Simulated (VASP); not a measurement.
# InSe: gap against volume and shear, part 2 of 2

Aim: follow the gap and pressure of InSe through compression, expansion and shear. All runs use r2SCAN. Left out of this account: 1 further run (fields: a reference on another mesh). The start is a computed cell from the Materials Project.

VASP 6.6.1; r2SCAN; plane waves and PAW (In_d, Se).

Still holding for the runs below: Spin-orbit coupling is off here; with elements this heavy it splits and shifts levels by tenths of an eV or more.

So far, least gap on mesh and path (eV): step 2 (bands, cell as listed) 1.13; step 3 (cell volume +4.0 %) 1.01; step 4 (cell volume +8.0 %) 0.909; step 5 (bands, sheared, principal strains -2.5, -0.2, +2.8 %) 0.991.

**6. Bands, volume times 0.96**

The cell is compressed evenly, with fractional positions held.

INCAR reads:

```
SYSTEM = InSe
PREC = Accurate
ENCUT = 400
EDIFF = 1E-06
NELM = 100
ISMEAR = -1
SIGMA = 0.05
LREAL = .FALSE.
ALGO = Normal
METAGGA = R2SCAN
LASPH = .TRUE.
NBANDS = 59
LORBIT = 11
LWAVE = .FALSE.
LCHARG = .FALSE.
KPAR = 8
```

POSCAR reads:

```
InSe
1.0
    3.9926289703      0.0000000000      0.0000000000
   -1.9963144852      3.4577181162      0.0000000000
    0.0000000000      0.0000000000     17.8080881791
In Se
4 4
Direct
    0.0000000000      0.0000000000      0.5773936800
    0.0000000000      0.0000000000      0.4226063200
    0.3333333300      0.6666666700      0.9226095100
    0.3333333300      0.6666666700      0.0773904900
    0.6666666700      0.3333333300      0.8530000700
    0.6666666700      0.3333333300      0.1469999300
    0.3333333300      0.6666666700      0.6470157200
    0.3333333300      0.6666666700      0.3529842800
```

KPOINTS reads:

```
Automatic mesh
0
Gamma
7 7 2
0 0 0
```

KPOINTS_OPT reads:

```
Line mode
12
Line-mode
Reciprocal
  0.00000000   0.00000000   0.00000000 GAMMA
  0.50000000   0.00000000   0.00000000 M

  0.50000000   0.00000000   0.00000000 M
  0.33333333   0.33333333   0.00000000 K

  0.33333333   0.33333333   0.00000000 K
  0.00000000   0.00000000   0.00000000 GAMMA

  0.00000000   0.00000000   0.00000000 GAMMA
  0.00000000   0.00000000   0.50000000 A

  0.00000000   0.00000000   0.50000000 A
  0.50000000   0.00000000   0.50000000 L

  0.50000000   0.00000000   0.50000000 L
  0.33333333   0.33333333   0.50000000 H

  0.33333333   0.33333333   0.50000000 H
  0.00000000   0.00000000   0.50000000 A

  0.50000000   0.00000000   0.50000000 L
  0.50000000   0.00000000   0.00000000 M

  0.33333333   0.33333333   0.00000000 K
  0.33333333   0.33333333   0.50000000 H
```

The projector-augmented-wave data sets are In_d and Se (PBE family, release 64).

The run is started by

```sh
> mpirun -np 8 vasp_std
```

Wall time 9.1 min (8 MPI ranks of Intel Xeon Platinum 8488C (Sapphire Rapids), shared host); peak memory 4 GiB; 72 min of CPU time.

Numbers from this step:

| Item | Value |
| --- | --- |
| irreducible k-points | 16 |
| symmetry operations | 12 |
| free energy (TOTEN) | -152.8791 eV |
| Fermi energy | 3.802 eV |
| pressure | 1.984 GPa |
| least gap on mesh and path | 1.262 eV |
| least direct gap on mesh and path | 1.262 eV |

Electronic bands along the path, in eV, zero at the valence-band top; v1 is the highest filled band, c1 the lowest empty one:

```
          point     v4     v3     v2     v1    c1    c2    c3    c4
              Γ  -1.03  -1.03  -1.00   0.00  1.26  2.02  2.82  2.85
0.45 of the way  -1.59  -1.50  -0.72  -0.30  2.68  2.79  2.88  3.05
              M  -2.07  -2.03  -1.56  -1.42  1.96  2.18  2.20  2.42
0.55 of the way  -2.12  -1.88  -1.52  -1.50  2.43  2.49  2.87  3.04
              K  -1.94  -1.92  -1.66  -1.63  2.31  2.32  3.19  3.25
0.55 of the way  -1.92  -1.90  -0.71  -0.41  3.07  3.08  3.18  3.35
              Γ  -1.03  -1.03  -1.00   0.00  1.26  2.02  2.82  2.85
0.45 of the way  -1.04  -1.04  -0.89  -0.15  1.39  1.94  2.82  2.84
              A  -1.05  -1.05  -0.55  -0.54  1.69  1.71  2.83  2.84
0.45 of the way  -1.54  -1.53  -0.49  -0.48  2.69  2.70  3.00  3.01
              L  -2.07  -2.07  -1.49  -1.45  1.95  1.99  2.36  2.48
0.55 of the way  -2.02  -1.99  -1.49  -1.48  2.41  2.46  2.92  3.01
              H  -2.02  -1.92  -1.66  -1.57  2.28  2.33  3.19  3.26
0.45 of the way  -2.23  -2.22  -0.69  -0.69  3.05  3.07  3.17  3.20
              A  -1.05  -1.05  -0.55  -0.54  1.69  1.71  2.83  2.84
      jump to L  -2.07  -2.07  -1.49  -1.45  1.95  1.99  2.36  2.48
0.45 of the way  -2.10  -2.04  -1.53  -1.43  1.93  2.08  2.29  2.47
              M  -2.07  -2.03  -1.56  -1.42  1.96  2.18  2.20  2.42
      jump to K  -1.94  -1.92  -1.66  -1.63  2.31  2.32  3.19  3.25
0.55 of the way  -1.98  -1.92  -1.66  -1.59  2.30  2.33  3.21  3.23
              H  -2.02  -1.92  -1.66  -1.57  2.28  2.33  3.19  3.26
```

Of the projections kept (In, Se), the largest for each band there; the rest of the weight can lie on other orbitals:

```
point       v4       v3       v2       v1       c1       c2       c3       c4
    Γ  Se 0.85  Se 0.85  Se 0.71  Se 0.75  In 0.52  Se 0.56  In 0.70  In 0.69
    M  Se 0.80  Se 0.78  In 0.52  In 0.51  In 0.51  In 0.65  Se 0.52  In 0.62
    K  Se 0.85  Se 0.85  In 0.67  In 0.65  In 0.54  In 0.54  In 0.64  In 0.62
    Γ  Se 0.85  Se 0.85  Se 0.71  Se 0.75  In 0.52  Se 0.56  In 0.70  In 0.69
    A  Se 0.85  Se 0.85  Se 0.71  Se 0.71  Se 0.54  Se 0.54  In 0.69  In 0.69
    L  Se 0.78  Se 0.78  In 0.51  Se 0.51  In 0.58  In 0.54  In 0.61  In 0.58
```

Force by atom:

```
atom  x (eV/Å)  y (eV/Å)  z (eV/Å)   size
 In1     0.000     0.000    -0.116  0.116
 In2     0.000     0.000     0.116  0.116
 In3     0.000     0.000     0.116  0.116
 In4     0.000     0.000    -0.116  0.116
 Se5     0.000     0.000    -0.386  0.386
 Se6     0.000     0.000     0.386  0.386
 Se7     0.000     0.000     0.385  0.385
 Se8     0.000     0.000    -0.385  0.385
```

The gap is 1.26 eV, direct at Γ. That is +0.13 eV from the cell as listed. The pressure is 1.98 GPa.

**7. Bands, volume times 0.92**

The cell is scaled evenly once more. A prediction first. A parabola through the 4 pressures of evenly scaled cells so far, P = -0.12 -47.2 t +103 t² GPa with t = ln(V/V₁) and V₁ the volume at scale 1, gives 4.54 GPa at t = -0.0834. A straight line through the gaps, 1.135 -3.00 t eV, gives 1.39 eV.

INCAR is that of step 6.

POSCAR: that of step 6 with these lines changed.

```diff
@@ -2,5 +2,5 @@
 1.0
-    3.9926289703      0.0000000000      0.0000000000
-   -1.9963144852      3.4577181162      0.0000000000
-    0.0000000000      0.0000000000     17.8080881791
+    3.9363872679      0.0000000000      0.0000000000
+   -1.9681936340      3.4090113732      0.0000000000
+    0.0000000000      0.0000000000     17.5572366216
 In Se
```

KPOINTS is that of step 6.

KPOINTS_OPT is that of step 6.

The run is started by

```sh
> mpirun -np 8 vasp_std
```

The job ended after 9.1 min (8 MPI ranks; peak memory 4 GiB; 73 min of CPU time).

Numbers from this step:

```yaml
scf_cycles: 15
free_energy_toten: -152.6666 eV
fermi_energy: 4.288 eV
pressure: 4.624 GPa
least_gap_on_mesh_and_path: 1.412 eV
least_direct_gap_on_mesh_and_path: 1.412 eV
```

Electronic bands along the path, in eV, zero at the valence-band top; v1 is the highest filled band, c1 the lowest empty one:

```
          point     v4     v3     v2     v1    c1    c2    c3    c4
              Γ  -1.08  -1.06  -1.06   0.00  1.41  2.17  2.94  2.94
0.45 of the way  -1.65  -1.56  -0.78  -0.31  2.80  2.86  3.06  3.07
              M  -2.17  -2.12  -1.65  -1.50  1.94  2.19  2.29  2.54
0.55 of the way  -2.23  -1.98  -1.60  -1.57  2.41  2.48  3.02  3.23
              K  -2.04  -2.02  -1.74  -1.70  2.26  2.27  3.37  3.46
0.55 of the way  -2.01  -1.98  -0.75  -0.42  3.20  3.29  3.31  3.39
              Γ  -1.08  -1.06  -1.06   0.00  1.41  2.17  2.94  2.94
0.45 of the way  -1.06  -1.06  -0.96  -0.16  1.54  2.10  2.94  2.94
              A  -1.08  -1.08  -0.58  -0.57  1.84  1.86  2.94  2.95
0.45 of the way  -1.60  -1.60  -0.51  -0.51  2.79  2.80  3.09  3.10
              L  -2.17  -2.16  -1.58  -1.52  1.95  1.99  2.46  2.59
0.55 of the way  -2.13  -2.10  -1.57  -1.55  2.40  2.45  3.08  3.17
              H  -2.13  -2.03  -1.74  -1.64  2.23  2.29  3.36  3.46
0.45 of the way  -2.34  -2.33  -0.72  -0.72  3.10  3.10  3.38  3.40
              A  -1.08  -1.08  -0.58  -0.57  1.84  1.86  2.94  2.95
      jump to L  -2.17  -2.16  -1.58  -1.52  1.95  1.99  2.46  2.59
0.45 of the way  -2.20  -2.14  -1.61  -1.51  1.93  2.09  2.39  2.58
              M  -2.17  -2.12  -1.65  -1.50  1.94  2.19  2.29  2.54
      jump to K  -2.04  -2.02  -1.74  -1.70  2.26  2.27  3.37  3.46
0.55 of the way  -2.09  -2.02  -1.74  -1.66  2.25  2.28  3.40  3.42
              H  -2.13  -2.03  -1.74  -1.64  2.23  2.29  3.36  3.46
```

Of the projections kept (In, Se), the largest for each band there; the rest of the weight can lie on other orbitals:

```
point       v4       v3       v2       v1       c1       c2       c3       c4
    Γ  Se 0.70  Se 0.85  Se 0.85  Se 0.75  In 0.52  Se 0.56  In 0.68  In 0.67
    M  Se 0.80  Se 0.77  In 0.54  In 0.53  In 0.51  Se 0.52  In 0.66  In 0.62
    K  Se 0.85  Se 0.85  In 0.69  In 0.67  In 0.55  In 0.55  In 0.65  In 0.63
    Γ  Se 0.70  Se 0.85  Se 0.85  Se 0.75  In 0.52  Se 0.56  In 0.68  In 0.67
    A  Se 0.84  Se 0.84  Se 0.70  Se 0.71  Se 0.54  Se 0.54  In 0.68  In 0.68
    L  Se 0.77  Se 0.77  In 0.53  In 0.50  In 0.56  In 0.53  In 0.63  In 0.59
```

Force by atom:

```
atom  x (eV/Å)  y (eV/Å)  z (eV/Å)   size
 In1     0.000     0.000    -0.267  0.267
 In2     0.000     0.000     0.267  0.267
 In3     0.000     0.000     0.267  0.267
 In4     0.000     0.000    -0.267  0.267
 Se5     0.000     0.000    -0.786  0.786
 Se6     0.000     0.000     0.786  0.786
 Se7     0.000     0.000     0.785  0.785
 Se8     0.000     0.000    -0.785  0.785
```

The gap is 1.41 eV, direct at Γ. That is +0.28 eV from the cell as listed. The pressure is 4.62 GPa. The parabola predicted 4.54 GPa, -0.09 GPa off. The line predicted a gap of 1.39 eV, -0.03 eV off.

**8. Bands, atoms displaced by up to 0.04 Å**

The atoms are moved off their sites at random, as a crude picture of disorder.

INCAR is that of step 7.

POSCAR reads:

```
InSe
1.0
    4.0473293151      0.0000000000      0.0000000000
   -2.0236646576      3.5050900044      0.0000000000
    0.0000000000      0.0000000000     18.0520649100
In Se
4 4
Direct
    0.0028420000      0.0028320000      0.5752320000
   -0.0007930000      0.0012970000      0.4227300000
    0.3277850000      0.6627510000      0.9235460000
    0.3369080000      0.6672170000      0.0777050000
    0.6642910000      0.3291640000      0.8527540000
    0.6715260000      0.3323260000      0.1462400000
    0.3315280000      0.6638360000      0.6469910000
    0.3348330000      0.6716680000      0.3533900000
```

KPOINTS is that of step 7.

KPOINTS_OPT is that of step 7.

The run is started by

```sh
> mpirun -np 8 vasp_std
```

Elapsed: 13 min, on 8 MPI ranks; peak memory 6.6 GiB.

This step gave:

```
irreducible k-points              : 50
symmetry operations               : 1
free energy (TOTEN)               : -152.9228 eV
Fermi energy                      : 3.354 eV
pressure                          : -0.1327 GPa
least gap on mesh and path        : 1.168 eV
least direct gap on mesh and path : 1.168 eV
```

Electronic bands along the path, in eV, zero at the valence-band top; v1 is the highest filled band, c1 the lowest empty one:

```
          point     v4     v3     v2     v1    c1    c2    c3    c4
              Γ  -0.93  -0.92  -0.89   0.00  1.17  1.90  2.75  2.80
0.45 of the way  -1.44  -1.36  -0.68  -0.30  2.54  2.72  2.79  3.04
              M  -1.95  -1.86  -1.49  -1.37  1.97  2.12  2.20  2.34
0.55 of the way  -1.97  -1.76  -1.47  -1.43  2.42  2.50  2.76  2.90
              K  -1.81  -1.79  -1.64  -1.55  2.31  2.37  3.05  3.10
0.45 of the way  -2.06  -1.83  -0.74  -0.61  2.93  2.97  3.06  3.12
              Γ  -0.93  -0.92  -0.89   0.00  1.17  1.90  2.75  2.80
0.45 of the way  -0.92  -0.89  -0.82  -0.14  1.29  1.83  2.76  2.81
              A  -0.92  -0.89  -0.53  -0.48  1.59  1.59  2.76  2.81
0.45 of the way  -1.43  -1.37  -0.48  -0.44  2.57  2.60  2.94  2.99
              L  -1.93  -1.87  -1.41  -1.40  1.95  1.98  2.29  2.42
0.55 of the way  -1.90  -1.86  -1.44  -1.42  2.37  2.50  2.80  2.89
              H  -1.89  -1.80  -1.64  -1.49  2.32  2.34  3.05  3.11
0.55 of the way  -1.77  -1.74  -0.53  -0.49  2.88  2.90  3.21  3.29
              A  -0.92  -0.89  -0.53  -0.48  1.59  1.59  2.76  2.81
      jump to L  -1.93  -1.87  -1.41  -1.40  1.95  1.98  2.29  2.42
0.45 of the way  -1.94  -1.87  -1.46  -1.37  1.94  2.07  2.23  2.41
              M  -1.95  -1.86  -1.49  -1.37  1.97  2.12  2.20  2.34
      jump to K  -1.81  -1.79  -1.64  -1.55  2.31  2.37  3.05  3.10
0.45 of the way  -1.85  -1.79  -1.64  -1.52  2.31  2.36  3.07  3.08
              H  -1.89  -1.80  -1.64  -1.49  2.32  2.34  3.05  3.11
```

Of the projections kept (In, Se), the largest for each band there; the rest of the weight can lie on other orbitals:

```
point       v4       v3       v2       v1       c1       c2       c3       c4
    Γ  Se 0.78  Se 0.82  Se 0.87  Se 0.76  In 0.52  Se 0.56  In 0.72  In 0.70
    M  Se 0.80  Se 0.79  In 0.50  Se 0.51  In 0.52  In 0.63  In 0.51  In 0.61
    K  Se 0.85  Se 0.86  In 0.64  In 0.63  In 0.54  In 0.54  In 0.62  In 0.62
    Γ  Se 0.78  Se 0.82  Se 0.87  Se 0.76  In 0.52  Se 0.56  In 0.72  In 0.70
    A  Se 0.86  Se 0.87  Se 0.72  Se 0.72  Se 0.55  Se 0.54  In 0.71  In 0.70
    L  Se 0.79  Se 0.79  Se 0.51  Se 0.53  In 0.59  In 0.55  In 0.60  In 0.56
```

Force by atom:

```
atom  x (eV/Å)  y (eV/Å)  z (eV/Å)   size
 In1    -0.033    -0.088     0.491  0.500
 In2     0.009     0.059    -0.200  0.209
 In3     0.069    -0.002    -0.216  0.227
 In4     0.042    -0.031    -0.057  0.077
 Se5    -0.057     0.009     0.097  0.112
 Se6    -0.054     0.025     0.178  0.188
 Se7     0.030     0.096    -0.206  0.229
 Se8    -0.005    -0.068    -0.086  0.110
```

The gap is 1.17 eV, direct at Γ. That is +0.04 eV from the cell as listed. The pressure is -0.13 GPa, and the symmetry operations fall from 12 to 1.

**9. The runs together**

```
                                         cell   mesh  pressure (GPa)  gap (eV)  direct gap (eV)
                               cell as listed  7×7×2           -0.13     1.130            1.130
                            volume times 1.04  7×7×2           -1.81     1.014            1.014
                            volume times 1.08  7×7×2           -3.15     0.909            0.909
sheared, principal strains -2.5, -0.2, +2.8 %  7×7×2           -0.11     0.991            0.991
                            volume times 0.96  7×7×2            1.98     1.262            1.262
                            volume times 0.92  7×7×2            4.62     1.412            1.412
              atoms displaced by up to 0.04 Å  7×7×2           -0.13     1.168            1.168
```

**10. Results**

```
gap, cell as listed                                         : 1.130 eV
gap, volume times 1.04                                      : 1.014 eV
gap, volume times 1.08                                      : 0.909 eV
gap, sheared, principal strains -2.5, -0.2, +2.8 %          : 0.991 eV
gap, volume times 0.96                                      : 1.262 eV
gap, volume times 0.92                                      : 1.412 eV
gap, atoms displaced by up to 0.04 Å                        : 1.168 eV
bulk modulus at the listed volume, shape and positions held : 47.6 GPa
volume deformation potential of the gap                     : -3.11 eV
```

**Reading.** At the listed volume the gap of InSe changes by -3.11 eV per unit of ln V, its volume deformation potential under even scaling. A real pressure also changes the shape of this cell, so no pressure coefficient follows. The slope of pressure against ln V at the listed volume gives a bulk modulus of 47.6 GPa at fixed shape and positions, an upper bound since the atoms bear forces. With sheared, principal strains -2.5, -0.2, +2.8 %, the least gap on mesh and path moves by -0.14 eV. With atoms displaced by up to 0.04 Å, the least gap on mesh and path moves by +0.04 eV. The atoms were not relaxed in the changed cells. Spin-orbit coupling is left out, and with elements this heavy it would split and shift bands near the edges, and it can change the kind of a small gap.

[Lines on the potential files, build, host, timing and source positions are cut from VASP's logs without a mark.]

[Logs are printed without paths, hosts, clocks, repeated set-up lines and the standing remarks that a program may print on its own settings, such as how far it seeks lower states.]

[Hosts, paths, dates, database ids (printed as entryN), source tags and the programs' standing remarks are cut or masked in the printed files.]

[A measured line is paired with the nearest computed mode of its activity, which favours agreement.]

[In band tables of VASP the shares of atoms and orbitals are scaled to a sum of 1 inside the atoms' spheres.]
